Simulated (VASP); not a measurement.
# CdCu2SnS4 (I-42m) in VASP: further runs

CdCu2SnS4 is run at these levels: PBEsol; tasks: single point.

Everything below comes from runs of VASP 6.6.1. Logs are shortened: lines on timing, memory, paths and dates and some standing lists are left out, and cuts for length are marked.

### Step 1. The cell of the first run

It takes space group I-42m (No. 121, tetragonal). The conventional cell has a = 5.504 Å, b = 5.504 Å, c = 10.762 Å, α = 90.00°, β = 90.00°, γ = 90.00°. Within 3.2 Å of Sn (site symmetry -42m) lie 4 S at 2.41 Å. Cd (site symmetry -42m) has 4 S at 2.51 Å within 3.3 Å. Within 3.0 Å of Cu (site symmetry -4) lie 4 S at 2.28 Å. S (site symmetry m) has 2 Cu at 2.28 Å and 1 Sn at 2.41 Å and 1 Cd at 2.51 Å within 3.0 Å.

### Step 2. Single point, PBEsol

INCAR

```
SYSTEM = CdCu2SnS4
PREC = Accurate
ENCUT = 520
EDIFF = 1E-6
ISMEAR = -1
SIGMA = 0.05
LREAL = .False.
LASPH = .True.
NELM = 60
ALGO = Normal
ISIF = 2
LWAVE = .False.
LCHARG = .False.
GGA = PS
NBANDS = 46
```

KPOINTS

```
Automatic mesh
0
Gamma
  7 7 7
  0 0 0
```

POSCAR

```
CdCu2SnS4
1.0
   -2.7518082356      2.7518082356      5.3812250237
    2.7518082356     -2.7518082356      5.3812250237
    2.7518082356      2.7518082356     -5.3812250237
Sn Cd Cu S
1 1 2 4
Direct
    0.5000000000      0.5000000000      0.0000000000
    0.0000000000      0.0000000000      0.0000000000
    0.2500000000      0.7500000000      0.5000000000
    0.7500000000      0.2500000000      0.5000000000
    0.1181800000      0.1181800000      0.5167860000
    0.6013940000      0.6013940000      0.4832140000
    0.8818200000      0.3986060000      0.0000000000
    0.3986060000      0.8818200000      0.0000000000
```

Potentials or basis: VASP PAW PBE potentials, release 64 (Sn_d, Cd, Cu, S).

Run with:

```
> cat potpaw_PBE.64/Sn_d/POTCAR potpaw_PBE.64/Cd/POTCAR potpaw_PBE.64/Cu/POTCAR potpaw_PBE.64/S/POTCAR > POTCAR
> mpirun -np 1 vasp_std > vasp.out
```

OUTCAR:

```text
SYSTEM = CdCu2SnS4
   PREC = Accurate
   ENCUT = 520
   EDIFF = 1E-6
   ISMEAR = -1
   LREAL = .False.
   LASPH = .True.
   NELM = 60
   ISIF = 2
   GGA = PS

 ion  position               nearest neighbor table
   1  0.500  0.500  0.000-   5 2.41   6 2.41   7 2.41   8 2.41
   2  0.000  0.000  0.000-   5 2.51   7 2.51   8 2.51   6 2.51
   3  0.250  0.750  0.500-   5 2.28   6 2.28   8 2.28   7 2.28
   4  0.750  0.250  0.500-   5 2.28   6 2.28   7 2.28   8 2.28
   5  0.118  0.118  0.517-   3 2.28   4 2.28   1 2.41   2 2.51
   6  0.601  0.601  0.483-   3 2.28   4 2.28   1 2.41   2 2.51
   7  0.882  0.399  0.000-   3 2.28   4 2.28   1 2.41   2 2.51
   8  0.399  0.882  0.000-   4 2.28   3 2.28   1 2.41   2 2.51

  LATTYP: Found a body centered tetragonal cell.
 ALAT       =     5.5036164712
 C/A-ratio  =     1.9555232643

  Lattice vectors:

 A1 = (  -2.7518082356,   2.7518082356,   5.3812250237)
 A2 = (   2.7518082356,  -2.7518082356,   5.3812250237)
 A3 = (   2.7518082356,   2.7518082356,  -5.3812250237)

Analysis of symmetry for initial positions (statically):
=====================================================================
 Subroutine PRICEL returns:
 Original cell was already a primitive cell.

 Routine SETGRP: Setting up the symmetry group for a
 body centered tetragonal supercell.

 Subroutine GETGRP returns: Found  8 space group operations
 (whereof  8 operations were pure point group operations)
 out of a pool of 16 trial point group operations.

The static configuration has the point symmetry D_2d.

Analysis of symmetry for dynamics (positions and initial velocities):
=====================================================================
 Subroutine PRICEL returns:
 Original cell was already a primitive cell.

 Routine SETGRP: Setting up the symmetry group for a
 body centered tetragonal supercell.

 Subroutine GETGRP returns: Found  8 space group operations
 (whereof  8 operations were pure point group operations)
 out of a pool of 16 trial point group operations.

The dynamic configuration has the point symmetry D_2d.

 Subroutine INISYM returns: Found  8 space group operations
 (whereof  8 operations are pure point group operations),
 and found     1 'primitive' translations

----------------------------------------------------------------------------------------

                                     Primitive cell

  volume of cell :     162.9962

  direct lattice vectors                    reciprocal lattice vectors
    -2.751808236  2.751808236  5.381225024     0.000000000  0.181698708  0.092915646
     2.751808236 -2.751808236  5.381225024     0.181698708  0.000000000  0.092915646
     2.751808236  2.751808236 -5.381225024     0.181698708  0.181698708  0.000000000

  length of vectors
     6.640969800  6.640969800  6.640969800     0.204077774  0.204077774  0.256960777

  position of ions in fractional coordinates (direct lattice)
     0.500000000  0.500000000  0.000000000
     0.000000000  0.000000000  0.000000000
     0.250000000  0.750000000  0.500000000
     0.750000000  0.250000000  0.500000000
     0.118180000  0.118180000  0.516786000
     0.601394000  0.601394000  0.483214000
     0.881820000  0.398606000  0.000000000
     0.398606000  0.881820000  0.000000000

  ion indices of the primitive-cell ions
   primitive index   ion index
                 1           1
                 2           2
                 3           3
                 4           4
                 5           5
                 6           6
                 7           7
                 8           8

----------------------------------------------------------------------------------------

 KPOINTS: Automatic mesh

Automatic generation of k-mesh.
 Grid dimensions read from file:
 generate k-points for:    7    7    7

 Generating k-lattice:

  Cartesian coordinates                     Fractional coordinates (reciprocal lattice)
     0.000000000  0.025956958  0.013273664     0.142857143 -0.000000000  0.000000000
     0.025956958  0.000000000  0.013273664    -0.000000000  0.142857143  0.000000000
     0.025956958  0.025956958  0.000000000     0.000000000  0.000000000  0.142857143

  Length of vectors
     0.029153968  0.029153968  0.036708682

  Shift w.r.t. Gamma in fractional coordinates (k-lattice)
     0.000000000  0.000000000  0.000000000

 Subroutine IBZKPT returns following result:
 ===========================================

 Found     40 irreducible k-points:

 Following reciprocal coordinates:
            Coordinates               Weight
  0.000000  0.000000  0.000000      1.000000
  0.142857  0.000000 -0.000000      8.000000
  0.285714  0.000000 -0.000000      8.000000
  0.428571  0.000000  0.000000      8.000000
  0.142857  0.142857 -0.000000      8.000000
  0.285714  0.142857  0.000000     16.000000
[... 16 lines left out ...]
 -0.142857  0.285714  0.142857      8.000000
 -0.428571  0.428571  0.142857      8.000000
 [... further k-points ...]
   k-points           NKPTS =     40   k-points in BZ     NKDIM =     40   number of bands    NBANDS=     46
   number of dos      NEDOS =    301   number of ions     NIONS =      8
   total plane-waves  NPLWV = 125000
   dimension x,y,z NGX =    50 NGY =   50 NGZ =   50
   dimension x,y,z NGXF=   100 NGYF=  100 NGZF=  100
   ions per type =               1   1   2   4
   NGX,Y,Z   is equivalent  to a cutoff of  12.52, 12.52, 12.52 a.u.
   NGXF,Y,Z  is equivalent  to a cutoff of  25.03, 25.03, 25.03 a.u.
 SYSTEM =  CdCu2SnS4
   PREC   = accura    normal or accurate (medium, high low for compatibility)
   ISTART =      0    job   : 0-new  1-cont  2-samecut
   ICHARG =      2    charge: 1-file 2-atom 10-const
   ISPIN  =      1    spin polarized calculation?
   LNONCOLLINEAR =      F non collinear calculations
   LSORBIT =      F    spin-orbit coupling
   LASPH  =      T    aspherical Exc in radial PAW
   ENCUT  =  520.0 eV  38.22 Ry    6.18 a.u.  12.35 12.35 12.35*2*pi/ulx,y,z
   NELM   =     60;   NELMIN=  2; NELMDL= -5     # of ELM steps
   EDIFF  = 0.1E-05   stopping-criterion for ELM
   LREAL  =      F    real-space projection
[... 7 lines left out ...]
   TEBEG  =    0.0;   TEEND  =   0.0 temperature during run
   PSTRESS=    0.0 pullay stress
   NELECT =      72.0000    total number of electrons
   NUPDOWN=      -1.0000    fix difference up-down
   EMIN   =  10.00;   EMAX   =-10.00  energy-range for DOS
   EFERMI =   0.00;   METHOD = LEGACY
   ISMEAR =    -1;   SIGMA  =   0.05  broadening in eV -4-tet -1-fermi 0-gaus
   EFERMI_NEDOS =   21; number of points for ismear=-14 and -15
   IALGO  =     38    algorithm
   IMIX   =      4    mixing-type and parameters
     AMIX     =   0.40;   BMIX     =  1.00
     AMIX_MAG =   1.60;   BMIX_MAG =  1.00
  volume/ion in A,a.u.               =      20.37       137.49
  Fermi-wavevector in a.u.,A,eV,Ry     =   1.246790  2.356091 21.150043  1.554484
  Thomas-Fermi vector in A             =   2.380951
   LORBIT       =      0    0 simple, 1 ext, 2 COOP (PROOUT), +10 PAW based schemes
   GGA     = PS    functional components
   LHFCALC =     F    Hartree Fock is set to
   AEXX    =    0.0000 exact exchange contribution
   IVDW    =     0    specifies the selected vdW correction
   LEPSILON=     F    determine dielectric tensor
   LRPA    =     F    only Hartree local field effects (RPA)
 non-spin polarized calculation
  energy-cutoff  :      520.00
  volume of cell :      163.00
 maximum number of plane-waves:      4411
 NGX is ok and might be reduce to    50
   NGX = 25   NGY = 25   NGZ = 25

 number of electron      72.0000025 magnetization

 Free energy of the ion-electron system (eV)
  ---------------------------------------------------
  ext. energy  EPLUGINS =         0.00000000
  ---------------------------------------------------
  free energy    TOTEN  =       -35.00291314 eV

  energy without entropy =      -35.00182081  energy(sigma->0) =      -35.00236698

 E-fermi :   5.0073     XC(G=0): -10.0809

 val. band max:        4.9751636827   @ k =   0.0000   0.0000   0.0000
 cond. band min:       5.6483852313   @ k =   0.1429   0.0000  -0.0000
 fundamental gap:      0.6732215486
 Fermi energy:         5.0072891251

 k-point     1 :       0.0000    0.0000    0.0000
  band No.  band energies     occupation
      1     -17.2619      2.00000
      2     -17.2619      2.00000
      3     -17.2517      2.00000
      4     -17.1693      2.00000
      5     -17.1591      2.00000
      6      -9.7096      2.00000
[... 38 lines left out ...]
     45       9.9513      0.00000
     46      11.5812      0.00000

 k-point     2 :       0.1429    0.0000   -0.0000
  band No.  band energies     occupation
      1     -17.2620      2.00000
      2     -17.2619      2.00000
      3     -17.2517      2.00000
      4     -17.1692      2.00000
      5     -17.1590      2.00000
      6      -9.6456      2.00000
[... 38 lines left out ...]
     45      10.1595      0.00000
     46      10.9125      0.00000

 k-point     3 :       0.2857    0.0000   -0.0000
  band No.  band energies     occupation
      1     -17.2621      2.00000
      2     -17.2618      2.00000
      3     -17.2518      2.00000
      4     -17.1690      2.00000
      5     -17.1589      2.00000
      6      -9.4695      2.00000
[... 38 lines left out ...]
     45      10.6106      0.00000
     46      10.7894      0.00000

 k-point     4 :       0.4286    0.0000    0.0000
  band No.  band energies     occupation
      1     -17.2622      2.00000
      2     -17.2618      2.00000
      3     -17.2519      2.00000
      4     -17.1689      2.00000
      5     -17.1588      2.00000
      6      -9.2542      2.00000
[... 920 lines left out ...]
     45      10.6686      0.00000
     46      11.2106      0.00000

 k-point    23 :      -0.1429    0.2857    0.1429
  band No.  band energies     occupation
      1     -17.2623      2.00000
      2     -17.2618      2.00000
      3     -17.2519      2.00000
      4     -17.1689      2.00000
      5     -17.1588      2.00000
      6      -9.3124      2.00000
[... 38 lines left out ...]
     45      10.7218      0.00000
     46      10.7764      0.00000

 k-point    24 :      -0.4286    0.4286    0.1429
  band No.  band energies     occupation
      1     -17.2624      2.00000
      2     -17.2619      2.00000
      3     -17.2523      2.00000
      4     -17.1685      2.00000
      5     -17.1587      2.00000
      6      -9.0717      2.00000
[... 38 lines left out ...]
     45      10.3454      0.00000
     46      10.6973      0.00000

 [... further k-points ...]

------------------------ aborting loop because EDIFF is reached ----------------------------------------

  FORCE on cell =-STRESS in cart. coord.  units (eV):
  Direction    XX          YY          ZZ          XY          YZ          ZX
  --------------------------------------------------------------------------------------
  -------------------------------------------------------------------------------------
  Total        1.6259882      1.6259882      1.7859436      0.0000000     -0.0000000      0.0000000
  in kB       15.9827131     15.9827131     17.5550005      0.0000000     -0.0000000      0.0000000
  external PRESSURE =      16.5068089 kB  Pullay stress =       0.0000000 kB

 VOLUME and BASIS-vectors are now :
 -----------------------------------------------------------------------------
  energy-cutoff  :      520.00
  volume of cell :      163.00
      direct lattice vectors                 reciprocal lattice vectors
    -2.751808236  2.751808236  5.381225024     0.000000000  0.181698708  0.092915646
     2.751808236 -2.751808236  5.381225024     0.181698708  0.000000000  0.092915646
     2.751808236  2.751808236 -5.381225024     0.181698708  0.181698708  0.000000000

 POSITION                                       TOTAL-FORCE (eV/Angst)
 -----------------------------------------------------------------------------------
      0.00000      0.00000      5.38123        -0.000000      0.000000     -0.000000
      0.00000      0.00000      0.00000        -0.000000      0.000000     -0.000000
      2.75181      0.00000      2.69061        -0.000000      0.000000     -0.000000
      0.00000      2.75181      2.69061        -0.000000     -0.000000     -0.000000
      1.42210      1.42210     -1.50904        -0.125474     -0.125474     -0.190519
      1.32971      1.32971      3.87219         0.125474      0.125474     -0.190519
     -1.32971      1.32971      6.89026        -0.125474      0.125474      0.190519
      1.32971     -1.32971      6.89026         0.125474     -0.125474      0.190519
 -----------------------------------------------------------------------------------
    total drift:                               -0.000005     -0.000005     -0.000002

  FREE ENERGIE OF THE ION-ELECTRON SYSTEM (eV)
  ---------------------------------------------------
  free  energy   TOTEN  =       -35.0029131426 eV

  energy  without entropy=      -35.0018208080  energy(sigma->0) =      -35.00236698
```

It took 11 min on 1 thread of Intel Xeon 8259CL, shared host; peak memory 0.55 GiB.

What came out:

```yaml
Free_energy: -35.0029 eV
Pressure: 1.7 GPa
Largest_force: 0.260 eV/Å
Band_gap_on_the_k_mesh: 0.07 eV
```

Forces on the atoms (eV/Å):
```
Sn   0.000  0.000  0.000
Cd   0.000  0.000  0.000
Cu   0.000  0.000  0.000
Cu   0.000  0.000  0.000
S   -0.125 -0.125 -0.191
S    0.125  0.125 -0.191
S   -0.125  0.125  0.191
S    0.125 -0.125  0.191
```

Stress tensor (GPa, compression positive):
```
1.60 0.00 0.00
0.00 1.60 0.00
0.00 0.00 1.76
```

Caveat: the smearing spreads over this small gap; semilocal functionals underestimate gaps, and a narrow one can read as zero; the PAW data sets were made with another functional, which shifts forces and pressure a little; spin-orbit coupling is left out, which moves the levels of the heavy elements.

### Step 3. Single point, PBEsol

This run uses another cell than the first one, of 20.81 Å³/atom.

INCAR

```
SYSTEM = CdCu2SnS4
ALGO = Normal
EDIFF = 1E-6
ENCUT = 520
GGA = PS
ISIF = 2
ISMEAR = -1
LASPH = .True.
LCHARG = .False.
LREAL = .False.
LWAVE = .False.
NBANDS = 46
NELM = 100
PREC = Accurate
SIGMA = 0.05
```

KPOINTS

```
k-points
0
Gamma
  7 7 7
  0 0 0
```

Changes to POSCAR since step 2:

```diff
@@ -2,5 +2,5 @@
 1.0
-   -2.7518082356      2.7518082356      5.3812250237
-    2.7518082356     -2.7518082356      5.3812250237
-    2.7518082356      2.7518082356     -5.3812250237
+   -2.7711878054      2.7711878054      5.4191222232
+    2.7711878054     -2.7711878054      5.4191222232
+    2.7711878054      2.7711878054     -5.4191222232
 Sn Cd Cu S
```

Potentials or basis: VASP PAW PBE potentials, release 64 (Sn_d, Cd, Cu, S).

Run with:

```
> cat potpaw_PBE.64/Sn_d/POTCAR potpaw_PBE.64/Cd/POTCAR potpaw_PBE.64/Cu/POTCAR potpaw_PBE.64/S/POTCAR > POTCAR
> mpirun -np 1 vasp_std > vasp.out
```

It took 10 min on 1 thread of Intel Xeon 8259CL, shared host; peak memory 0.54 GiB.

It converged, with:

```
Free energy            : -35.0212 eV
Pressure               : 0.0 GPa
Largest force          : 0.204 eV/Å
Band gap on the k mesh : 0.01 eV
```

Forces on the atoms (eV/Å):
```
Sn   0.000  0.000  0.000
Cd   0.000  0.000  0.000
Cu   0.000  0.000  0.000
Cu   0.000  0.000  0.000
S   -0.100 -0.100 -0.147
S    0.100  0.100 -0.147
S   -0.100  0.100  0.147
S    0.100 -0.100  0.147
```

Stress tensor (GPa, compression positive):
```
-0.08  0.00  0.00
 0.00 -0.08  0.00
 0.00  0.00  0.07
```

Levels at points of the mesh, in eV from the valence-band top:
| k point | band 34 | band 35 | band 36 | band 37 | band 38 | band 39 |
| --- | --- | --- | --- | --- | --- | --- |
| (0.00, 0.00, 0.00) | -0.02 | -0.02 | 0.00 | 0.01 | 1.98 | 3.14 |

Caveat: the smearing spreads over this small gap; semilocal functionals underestimate gaps, and a narrow one can read as zero; the PAW data sets were made with another functional, which shifts forces and pressure a little; spin-orbit coupling is left out, which moves the levels of the heavy elements.

The gap in the log of VASP goes by the Fermi energy; the results here count the filled bands.